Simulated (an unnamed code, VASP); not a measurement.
# Al2O3 (partly crystallised Al2O3) in two plane-wave programs

Wanted: the spread between two codes on one cell, functional and k mesh. Of the first pair: The structure shown is the start of the unnamed-code relaxation below; VASP solves that cell, so the two are compared at the walk's first step.

Main program and level: unnamed code; plane waves, with VASP 6.6.1 beside it; PBE.

## 1. Set-up

The cell holds 155 atoms: 62 Al and 93 O. Its edges and angles: a = 11.087 Å, b = 11.005 Å, c = 11.904 Å, α = 87.5°, β = 90.1°, γ = 93.6°. As first built, before any earlier steps moved the atoms or strained the cell (in the runner's words): 155 atoms (62 Al, 93 O) placed at random at 3.6 g/cm^3, melted at 5000 K for 10 ps at fixed volume with the Morse and Coulomb pair potential with partial charges (Pedone, Malavasi, Menziani, Cormack and Segre, J. Phys. Chem. B 110, 11780 (2006)). Quenched from 5000 K to 300 K at 20 K/ps and fixed volume, held 5 ps, then minimised at fixed cell.

## 2. The unnamed code: relaxation, PBE

The unnamed code runs on its PAW soft_1 files.

The two programs are compared at the cell with which this relaxation starts, whose forces are those of its first step.

input.yaml reads:

```yaml
crystal:
  lattice:
    - [11.08191, -0.34796, -0.00856]
    - [-0.34448, 10.99734, 0.24631]
    - [-0.00847, 0.24631, 11.90181]
  atoms:
    - { symbol: Al, position: [0.27093, 0.78579, 0.2634] }
    - { symbol: Al, position: [0.60728, 0.65892, 0.36196] }
    - { symbol: Al, position: [0.83733, 0.15184, 0.60355] }
    - { symbol: Al, position: [0.99559, 0.81556, 0.48934] }
    - { symbol: Al, position: [0.53852, 0.49511, 0.58429] }
    - { symbol: Al, position: [0.41812, 0.46189, 0.13776] }
    - { symbol: Al, position: [0.76241, 0.26805, 0.911] }
    - { symbol: Al, position: [0.12076, 0.04509, 0.12958] }
    - { symbol: Al, position: [0.47092, 0.1121, 0.86493] }
    - { symbol: Al, position: [0.95526, 0.39254, 0.77031] }
    - { symbol: Al, position: [0.97447, 0.67168, 0.78103] }
    - { symbol: Al, position: [0.81998, 0.65191, 0.60983] }
    - { symbol: Al, position: [0.59916, 0.59814, 0.00695] }
    - { symbol: Al, position: [0.3631, 0.54264, 0.44959] }
    - { symbol: Al, position: [0.67136, 0.52123, 0.77035] }
    - { symbol: Al, position: [0.15761, 0.97961, 0.37723] }
    - { symbol: Al, position: [0.88864, 0.04906, 0.3292] }
    - { symbol: Al, position: [0.81601, 0.40988, 0.59851] }
    - { symbol: Al, position: [0.49402, 0.75765, 0.14536] }
    - { symbol: Al, position: [0.47731, 0.3672, 0.88334] }
    - { symbol: Al, position: [0.65379, 0.00703, 0.74291] }
    - { symbol: Al, position: [0.93293, 0.04304, 0.85393] }
    - { symbol: Al, position: [0.18652, 0.18567, 0.81168] }
    - { symbol: Al, position: [0.55267, 0.75775, 0.61915] }
    - { symbol: Al, position: [0.5637, 0.24557, 0.11253] }
    - { symbol: Al, position: [0.84307, 0.89235, 0.64979] }
    - { symbol: Al, position: [0.09937, 0.0449, 0.62679] }
    - { symbol: Al, position: [0.18976, 0.45812, 0.86179] }
    - { symbol: Al, position: [0.77216, 0.26183, 0.36302] }
    - { symbol: Al, position: [0.30149, 0.68301, 0.99898] }
[... 119 atom lines left out ...]
    - { symbol: O, position: [0.5254, 0.12204, 0.20842] }
    - { symbol: O, position: [0.3029, 0.55613, 0.10343] }
    - { symbol: O, position: [0.13363, 0.40261, 0.23221] }
    - { symbol: O, position: [0.31111, 0.06445, 0.10577] }
    - { symbol: O, position: [0.99838, 0.16464, 0.58139] }
    - { symbol: O, position: [0.6708, 0.62997, 0.87429] }
kpoints:
  mp_grid: { grid: [1, 1, 1] }
hamiltonian:
  xc: pbe
  pseudopotentials: { kind: paw, paw: { folder: soft_1 } }
scf:
  occupations: { method: fixed }
output:
  forces: true
  eigenvalues: true
  stress: true
relax:
  f_tol: 0.05
  max_steps: 70
```

The run is started by

```
$ dft run input.yaml --threads 4 --pin off --max-ram 8192MiB --backend cpu --events-out ev --progress --plain --runs-dir out
```

Numbers of over 12 decimals in the logs are rounded to 6 here.

Log:

```text
Warning: output.stress: scf.convergence.dr2_threshold = 1e-7 eV (the SCF's general default) is looser than the 1.08e-8 eV advised for a printed stress (1e-10 eV for each atom of the cell: 155, of which 108 are counted). What an SCF threshold leaves in a stress goes as its square root, and in the free energy as the threshold itself, and one threshold admits the most on a small cell: [figures from the program's tests c [...]
Engine: dft, x86_64-unknown-linux-gnu
Pseudopotentials: kind: paw
Pseudopotential: Al, paw, valence charge 3, recommended cutoff 420 eV (normal), soft_1/Al.paw
Pseudopotential: O, paw, valence charge 6, recommended cutoff 420 eV (normal), soft_1/O.paw
Functional definition: PBE
  parameter kappa = 0.804
  parameter beta = 0.066725
  exchange = pbe_x(kappa = kappa, mu = beta*pi^2/3)
  correlation = pbe_c(beta = beta)
Crystal: 155 atoms, lattice volume = 1448.394 Å³
Basis set: ecut = 420 eV, 28325 PW (Γ), exchange–correlation on 150×150×160 points (8 copies of the dense FFT grid, shifted against one another)
Bands: 527, of which v1, the nominal top of the filled ones, is band 372 counted from 1 (371 counted from 0)
Symmetry: 1 space group operations
Space group: P1 (ITA 1), of the structure as read, at distance tolerance 1.1e-4 Å
k-points: 1
Non-local potential: Al, projectors of the file, l = 0: 2, l = 1: 2, l = 2: 1
Non-local potential: O, projectors of the file, l = 0: 2, l = 1: 2, l = 2: 1
PAW form: soft (Blöchl's): semilocal exchange-correlation on the pseudo side does not see the compensation charge
PAW one-centre angular grid: Al, 110 points (default); XC on 64 Gauss nodes
PAW one-centre angular grid: O, 110 points (default); XC on 64 Gauss nodes
Initial density: superposition of atomic densities (chi_scale 0.1, normalization cell, long waves kept (reshape's long-wave potential 0.08 eV rms))
Initial wavefunctions: pseudopotential atomic-orbital guess
Functional: x = pbe(κ = 0.804, μ = 0.219515), c = pbe(β = 0.066725)
SCF iter   1: F=—  HF=-86379.862444 eV  |F-HF|=—  |Δ(HF+E_count)|=         —  Δρ=1.30e-1  dr2=2.40e2  ethr=3.10e-3  ⟨swp⟩=5.0  Hψ=1804  notcnv=0  defer=151
preconditioner: auto → Resta (q_TF=auto, 2.442 Å⁻¹)  ε∞=3.3  [insulator: Δε(μ)=5.827 eV  Ē_g=17.660 eV  n_scr=364 (ndim 8)  ℏωp=26.6 eV  f_vac=0.000  ε∞_Penn≈3.3]
SCF iter   2: F=—  HF=-86316.965377 eV  |F-HF|=—  |Δ(HF+E_count)|=    6.29e1  Δρ=4.41e-2  dr2=1.48e1  ethr=3.10e-3  ⟨swp⟩=3.0  Hψ=989  notcnv=0  defer=153
SCF iter   3: F=—  HF=-86314.881854 eV  |F-HF|=—  |Δ(HF+E_count)|=    2.08e0  Δρ=2.23e-2  dr2=4.58e0  ethr=1.98e-3  ⟨swp⟩=2.0  Hψ=609  notcnv=0  defer=153
SCF iter   4: F=—  HF=-86314.718666 eV  |F-HF|=—  |Δ(HF+E_count)|=   1.63e-1  Δρ=3.49e-3  dr2=1.22e-1  ethr=6.16e-4  ⟨swp⟩=3.0  Hψ=754  notcnv=0  defer=153
SCF iter   5: F=—  HF=-86314.717744 eV  |F-HF|=—  |Δ(HF+E_count)|=   9.23e-4  Δρ=1.30e-3  dr2=1.55e-2  ethr=1.65e-5  ⟨swp⟩=3.0  Hψ=746  notcnv=0  defer=153
SCF iter   6: F=—  HF=-86314.729154 eV  |F-HF|=—  |Δ(HF+E_count)|=   1.14e-2  Δρ=3.52e-4  dr2=1.54e-3  ethr=2.08e-6  ⟨swp⟩=2.0  Hψ=887  notcnv=0  defer=153
SCF iter   7: F=—  HF=-86314.730591 eV  |F-HF|=—  |Δ(HF+E_count)|=   1.44e-3  Δρ=2.07e-4  dr2=4.81e-4  ethr=2.07e-7  ⟨swp⟩=2.0  Hψ=754  notcnv=0  defer=153
SCF iter   8: F=-86314.730616 eV  HF=-86314.730603 eV  |F-HF|=1.25e-5  |Δ(HF+E_count)|=   1.24e-5  Δρ=3.73e-5  dr2=2.07e-5  ethr=8.40e-9  ⟨swp⟩=24.0  Hψ=4059  notcnv=0
SCF 1 converged in 8 iterations: F = -86314.730616 eV  dr2 = 2.07e-5
  greatest PAW one-centre occupation: 0.866 electrons in one spin orbital (limit 2), on the O atom at site 78 (counted from 0), in its partial waves of l = 0
relax step   1: F+E_penalty+E_count = -86314.73061590 eV  Δ(F+E_penalty+E_count) = +0.000e0 eV  max|allowed force component| = 2.428e-1 eV/Å  Δτ_max = 0.0000 Å  (8 SCF iters, dr2 threshold 6.25e-5 eV, accepted)
Initial density: handed on by an earlier stage of this run
Initial wavefunctions: those handed on with the density
[...]
- { symbol: Al, position: [0.718324, 0.903082, 0.452024] }
    - { symbol: Al, position: [0.643940, 0.011091, 0.237579] }
    - { symbol: Al, position: [0.301672, 0.954363, 0.995663] }
    - { symbol: Al, position: [0.024034, 0.292921, 0.986963] }
    - { symbol: Al, position: [0.635961, 0.261855, 0.724486] }
    - { symbol: Al, position: [0.366958, 0.087761, 0.247003] }
    - { symbol: Al, position: [0.775559, 0.765175, 0.895798] }
    - { symbol: Al, position: [0.210462, 0.820919, 0.770040] }
    - { symbol: Al, position: [0.479186, 0.840442, 0.860010] }
    - { symbol: Al, position: [0.301076, 0.214439, 0.018982] }
    - { symbol: Al, position: [0.352821, 0.346972, 0.690740] }
    - { symbol: Al, position: [0.137190, 0.537158, 0.113527] }
    - { symbol: Al, position: [0.361530, 0.604633, 0.734349] }
    - { symbol: Al, position: [0.040085, 0.796311, 0.984717] }
    - { symbol: O, position: [0.887080, 0.394305, 0.919652] }
    - { symbol: O, position: [0.158627, 0.829296, 0.467036] }
    - { symbol: O, position: [0.836543, 0.758845, 0.745266] }
    - { symbol: O, position: [0.552344, 0.376261, 0.214513] }
    - { symbol: O, position: [0.665156, 0.893546, 0.633495] }
    - { symbol: O, position: [0.797317, 0.050974, 0.481861] }
    - { symbol: O, position: [0.902219, 0.903393, 0.938953] }
    - { symbol: O, position: [0.647720, 0.624656, 0.642056] }
    - { symbol: O, position: [0.301925, 0.098868, 0.890242] }
    - { symbol: O, position: [0.476394, 0.480202, 0.749849] }
    - { symbol: O, position: [0.829695, 0.518848, 0.722371] }
    - { symbol: O, position: [0.994624, 0.666620, 0.615007] }
    - { symbol: O, position: [0.467961, 0.740392, 0.747777] }
    - { symbol: O, position: [0.829732, 0.290012, 0.504537] }
    - { symbol: O, position: [0.481125, 0.992565, 0.749080] }
    - { symbol: O, position: [0.907641, 0.660155, 0.929115] }
    - { symbol: O, position: [0.516322, 0.759543, 0.290854] }
    - { symbol: O, position: [0.473667, 0.226206, 0.984399] }
    - { symbol: O, position: [0.234177, 0.701610, 0.671637] }
    - { symbol: O, position: [0.950340, 0.034425, 0.163683] }
    - { symbol: O, position: [0.649742, 0.392929, 0.627901] }
    - { symbol: O, position: [0.544799, 0.595712, 0.159378] }
    - { symbol: O, position: [0.540450, 0.517447, 0.423142] }
    - { symbol: O, position: [0.340913, 0.712180, 0.394257] }
[...]
- { symbol: O, position: [0.658324, 0.139110, 0.626027] }
    - { symbol: O, position: [0.137734, 0.933570, 0.018947] }
    - { symbol: O, position: [0.524808, 0.123360, 0.208871] }
    - { symbol: O, position: [0.303137, 0.556184, 0.103281] }
    - { symbol: O, position: [0.133835, 0.401479, 0.231278] }
    - { symbol: O, position: [0.310197, 0.063414, 0.105626] }
    - { symbol: O, position: [0.999352, 0.164596, 0.581276] }
    - { symbol: O, position: [0.669734, 0.630310, 0.874562] }
```

Wall time 46 s (4 threads of Intel Xeon Platinum 8488C (Sapphire Rapids), shared host); peak memory 2.3 GiB.

The column dr2 measures how far the density is from self-consistency, as an energy; F and HF (Harris–Foulkes) agree once it is small.

## 3. VASP: single point, PBE, start cell, pair 1

The same cell, functional and mesh now go to VASP, with its own data sets.

Lines of VASP's logs that name or quote its potential files are left out.

INCAR reads:

```
SYSTEM = Al2O3
PREC = Accurate
ENCUT = 520
EDIFF = 1E-06
NELM = 120
ISMEAR = 0
SIGMA = 0.01
LREAL = Auto
ALGO = Normal
GGA = PE
NBANDS = 480
LORBIT = 11
LWAVE = .FALSE.
LCHARG = .FALSE.
ISIF = 2
LASPH = .TRUE.
GGA_COMPAT = .FALSE.
EFERMI = MIDGAP
```

POSCAR reads:

```
Al2O3
1.0
   11.0819100000     -0.3479600000     -0.0085600000
   -0.3444800000     10.9973400000      0.2463100000
   -0.0084700000      0.2463100000     11.9018100000
Al O
62 93
Direct
    0.2709298108      0.7857894697      0.2634029072
    0.6072825172      0.6589189045      0.3619617540
    0.8373300891      0.1518363831      0.6035526299
    0.9955945358      0.8155606297      0.4893408272
    0.5385176006      0.4951076465      0.5842858982
    0.4181209359      0.4618896322      0.1377614901
    0.7624094456      0.2680466838      0.9109961969
    0.1207581681      0.0450929373      0.1295791857
    0.4709244883      0.1121018583      0.8649288894
    0.9552636265      0.3925365868      0.7703106813
    0.9744706375      0.6716806701      0.7810324482
    0.8199792607      0.6519134147      0.6098270960
    0.5991572590      0.5981420289      0.0069485585
    0.3630995865      0.5426407930      0.4495913041
    0.6713624967      0.5212317092      0.7703502476
    0.1576128953      0.9796120344      0.3772334566
    0.8886363780      0.0490594715      0.3292039521
    0.8160114818      0.4098828339      0.5985078587
    0.4940236191      0.7576466259      0.1453571265
    0.4773071138      0.3671986486      0.8833396811
    0.6537874759      0.0070295097      0.7429092703
    0.9329310678      0.0430369306      0.8539277189
    0.1865233144      0.1856701428      0.8116802593
    0.5526730507      0.7577473825      0.6191486945
    0.5636977204      0.2455708758      0.1125323535
    0.8430677853      0.8923524395      0.6497937146
    0.0993670216      0.0449010419      0.6267862624
    0.1897607267      0.4581163384      0.8617920902
    0.7721566895      0.2618327449      0.3630218965
    0.3014862219      0.6830057821      0.9989782704
[... 119 atom lines left out ...]
    0.5253972092      0.1220369693      0.2084169109
    0.3029036359      0.5561274201      0.1034307480
    0.1336282949      0.4026066772      0.2322065138
    0.3111104798      0.0644520494      0.1057728128
    0.9983783747      0.1646392271      0.5813900433
    0.6707973955      0.6299671954      0.8742934735
```

KPOINTS reads:

```
Automatic mesh
0
Gamma
1 1 1
0 0 0
```

PAW data sets: Al and O (PBE family, release 64).

The run is started by

```
$ export OMP_NUM_THREADS=3
$ mpirun -np 1 vasp_gam
```

Log:

```text
[banner, memory and clock lines left out]
running    1 mpi-ranks, on    1 nodes
[...]
Offloading initialized ...    1 GPUs detected
[...]
LDA part: xc-table for (Slater+PW92), standard interpolation
 POSCAR, INCAR and KPOINTS ok, starting setup
[...]
entering main loop
       N       E                     dE             d eps       ncg     rms          rms(c)
DAV:   1     0.630455935461E+04    0.63046E+04   -0.44748E+05   976   0.156E+03
DAV:   2    -0.770064044357E+03   -0.70746E+04   -0.68444E+04  1176   0.370E+02
DAV:   3    -0.127572713473E+04   -0.50566E+03   -0.50240E+03  1160   0.103E+02
DAV:   4    -0.128386652731E+04   -0.81394E+01   -0.81105E+01  1144   0.145E+01
[...]
DAV:  17    -0.114450747993E+04    0.21318E-05   -0.16856E-05  1152   0.109E-02    0.921E-03
DAV:  18    -0.114450747966E+04    0.27301E-06   -0.11339E-05  1072   0.598E-03    0.390E-03
DAV:  19    -0.114450747913E+04    0.53088E-06   -0.14201E-06   632   0.259E-03
   1 F= -.11445075E+04 E0= -.11445075E+04  d E =0.000000E+00
```

OUTCAR, selected parts (step 3):

```text
  FREE ENERGIE OF THE ION-ELECTRON SYSTEM (eV)
  ---------------------------------------------------
  free  energy   TOTEN  =     -1144.5074791288 eV

  energy  without entropy=    -1144.5074791288  energy(sigma->0) =    -1144.50747913
```

The run ends at a pressure of 2.17 GPa, with forces up to 0.28 eV/Å.

## 4. Side by side

Known differences besides the potentials themselves: fixed occupations in the unnamed code, narrow Gaussian smearing in VASP; the cutoff is 420 eV in the unnamed code and 520 eV in VASP (PREC = Accurate, projectors in real space). Total energies have different zeros and are not compared.

Forces on 10 of the 155 atoms, those with the largest forces and the largest differences (eV/Å; atoms numbered as in POSCAR):

| atom | unnamed code x, y, z | VASP x, y, z |
| --- | --- | --- |
| Al16 | 0.243, 0.008, -0.025 | 0.245, 0.010, -0.020 |
| Al17 | -0.052, 0.086, -0.042 | -0.027, 0.085, -0.041 |
| Al25 | -0.183, 0.041, 0.114 | -0.177, 0.049, 0.112 |
| Al34 | 0.190, -0.010, -0.135 | 0.181, -0.007, -0.148 |
| Al37 | 0.204, -0.039, -0.113 | 0.202, -0.039, -0.115 |
| Al40 | 0.196, 0.052, -0.080 | 0.201, 0.061, -0.075 |
| Al49 | 0.025, 0.007, -0.032 | 0.034, -0.025, -0.025 |
| Al50 | -0.049, -0.027, -0.011 | -0.078, -0.023, -0.022 |
| Al56 | 0.217, 0.044, -0.168 | 0.222, 0.050, -0.160 |
| O127 | -0.182, -0.053, 0.088 | -0.190, -0.049, 0.079 |

The forces differ by 7.6 meV/Å r.m.s., which is 12.2 % of the r.m.s. force of 0.062 eV/Å (both taken over all components).

## 5. The unnamed code: relaxation, PBE

This run makes the geometry at which the two programs are then compared.

The structure compared here is the end of the unnamed-code relaxation.

This is the run of step 2 again, met here at its other cell.

## 6. VASP: single point, PBE, relaxed atoms in a fixed cell, pair 2

The same cell, functional and mesh now go to VASP, with its own data sets.

INCAR: that of step 3 with these lines changed.

```diff
@@ -2,3 +2,3 @@
 PREC = Accurate
-ENCUT = 520
+ENCUT = 600
 EDIFF = 1E-06
```

POSCAR reads:

```
Al2O3
1.0
   11.0819100000     -0.3479600000     -0.0085600000
   -0.3444800000     10.9973400000      0.2463100000
   -0.0084700000      0.2463100000     11.9018100000
Al O
62 93
Direct
    0.2710800000      0.7848800000      0.2629000000
    0.6087000000      0.6599200000      0.3608400000
    0.8374400000      0.1517600000      0.6036100000
    0.9959700000      0.8158000000      0.4892000000
    0.5403200000      0.4962300000      0.5835000000
    0.4182400000      0.4617200000      0.1386600000
    0.7614900000      0.2676700000      0.9122800000
    0.1210400000      0.0443300000      0.1294500000
    0.4705400000      0.1124300000      0.8642100000
    0.9547000000      0.3928100000      0.7707300000
    0.9731600000      0.6705300000      0.7816000000
    0.8196300000      0.6520200000      0.6096600000
    0.5989300000      0.5980300000      0.0073800000
    0.3646300000      0.5442200000      0.4490600000
    0.6695200000      0.5215300000      0.7709000000
    0.1597900000      0.9780200000      0.3773700000
    0.8906400000      0.0499200000      0.3266200000
    0.8171900000      0.4103700000      0.5982000000
    0.4950200000      0.7582400000      0.1444800000
    0.4772800000      0.3669500000      0.8837900000
    0.6537500000      0.0073300000      0.7430700000
    0.9325600000      0.0421500000      0.8551800000
    0.1864400000      0.1860500000      0.8109200000
    0.5521700000      0.7587800000      0.6182900000
    0.5617600000      0.2471300000      0.1133300000
    0.8425800000      0.8914300000      0.6507900000
    0.1001300000      0.0447800000      0.6269700000
    0.1898500000      0.4579500000      0.8623400000
    0.7729700000      0.2607700000      0.3631900000
    0.3022800000      0.6830700000      0.9986100000
[... 119 atom lines left out ...]
    0.5248100000      0.1233600000      0.2088700000
    0.3031400000      0.5561800000      0.1032800000
    0.1338400000      0.4014800000      0.2312800000
    0.3102000000      0.0634100000      0.1056300000
    0.9993500000      0.1646000000      0.5812800000
    0.6697300000      0.6303100000      0.8745600000
```

KPOINTS is that of step 3.

Log:

```text
[... set-up lines as in an earlier step ...]
 entering main loop
       N       E                     dE             d eps       ncg     rms          rms(c)
DAV:   1     0.684835876637E+04    0.68484E+04   -0.48424E+05   968   0.175E+03
DAV:   2    -0.729244161741E+03   -0.75776E+04   -0.73328E+04  1184   0.390E+02
DAV:   3    -0.127444746563E+04   -0.54520E+03   -0.54179E+03  1152   0.108E+02
DAV:   4    -0.128343285391E+04   -0.89854E+01   -0.89544E+01  1144   0.154E+01
[...]
DAV:  16    -0.114485305922E+04    0.14818E-04   -0.68274E-05  1152   0.185E-02    0.160E-02
DAV:  17    -0.114485305672E+04    0.25076E-05   -0.20691E-05  1152   0.114E-02    0.836E-03
DAV:  18    -0.114485305661E+04    0.10378E-06   -0.98505E-06  1064   0.549E-03
   1 F= -.11448531E+04 E0= -.11448531E+04  d E =0.000000E+00
```

From OUTCAR (step 6):

```text
  FREE ENERGIE OF THE ION-ELECTRON SYSTEM (eV)
  ---------------------------------------------------
  free  energy   TOTEN  =     -1144.8530566112 eV

  energy  without entropy=    -1144.8530566112  energy(sigma->0) =    -1144.85305661
```

The run ends at a pressure of 1.35 GPa, with forces up to 0.051 eV/Å.

## 7. Comparison

What differs besides the data sets and the points named for the pairs above, as far as they apply: the cutoff is 420 eV in the unnamed code and 600 eV in VASP (PREC = Accurate, projectors in real space). Total energies have different zeros and are not compared.

The two programs side by side:

| quantity | unnamed code | VASP | difference |
| --- | --- | --- | --- |
| pressure (GPa) | 1.68 | 1.35 | +0.33 |
| gap on the k mesh (eV) | 4.072 | 4.056 | +0.016 |

The largest component of a force difference here is 26 meV/Å. A gap on the mesh is an upper bound, since the band edges may lie between its points.

## 8. Summary of results

| Quantity | Value |
| --- | --- |
| r.m.s. force difference (single point, PBE, start cell, pair 1) | 7.6 meV/Å |
| difference in gap on the k mesh (single point, PBE, relaxed atoms in a fixed cell, pair 2) | 0.016 eV |
| r.m.s. force difference (single point, PBE, relaxed atoms in a fixed cell, pair 2) | 6.9 meV/Å |

What this shows: The r.m.s. force difference is 7.6 meV/Å (single point, PBE, start cell, pair 1), within the 12 meV/Å picked in this series as the mark of a large difference. How closely two codes agree says nothing of how well the functional describes the real material.

[Lines on the potential files, build, host, timing and source positions are cut from VASP's logs without a mark.]

[Logs are printed without paths, hosts, clocks, repeated set-up lines and the standing remarks that a program may print on its own settings, such as how far it seeks lower states.]

[Hosts, paths, dates, database ids (printed as entryN), source tags and the programs' standing remarks are cut or masked in the printed files.]

[VASP runs that did not converge can be left out without a line of their own.]
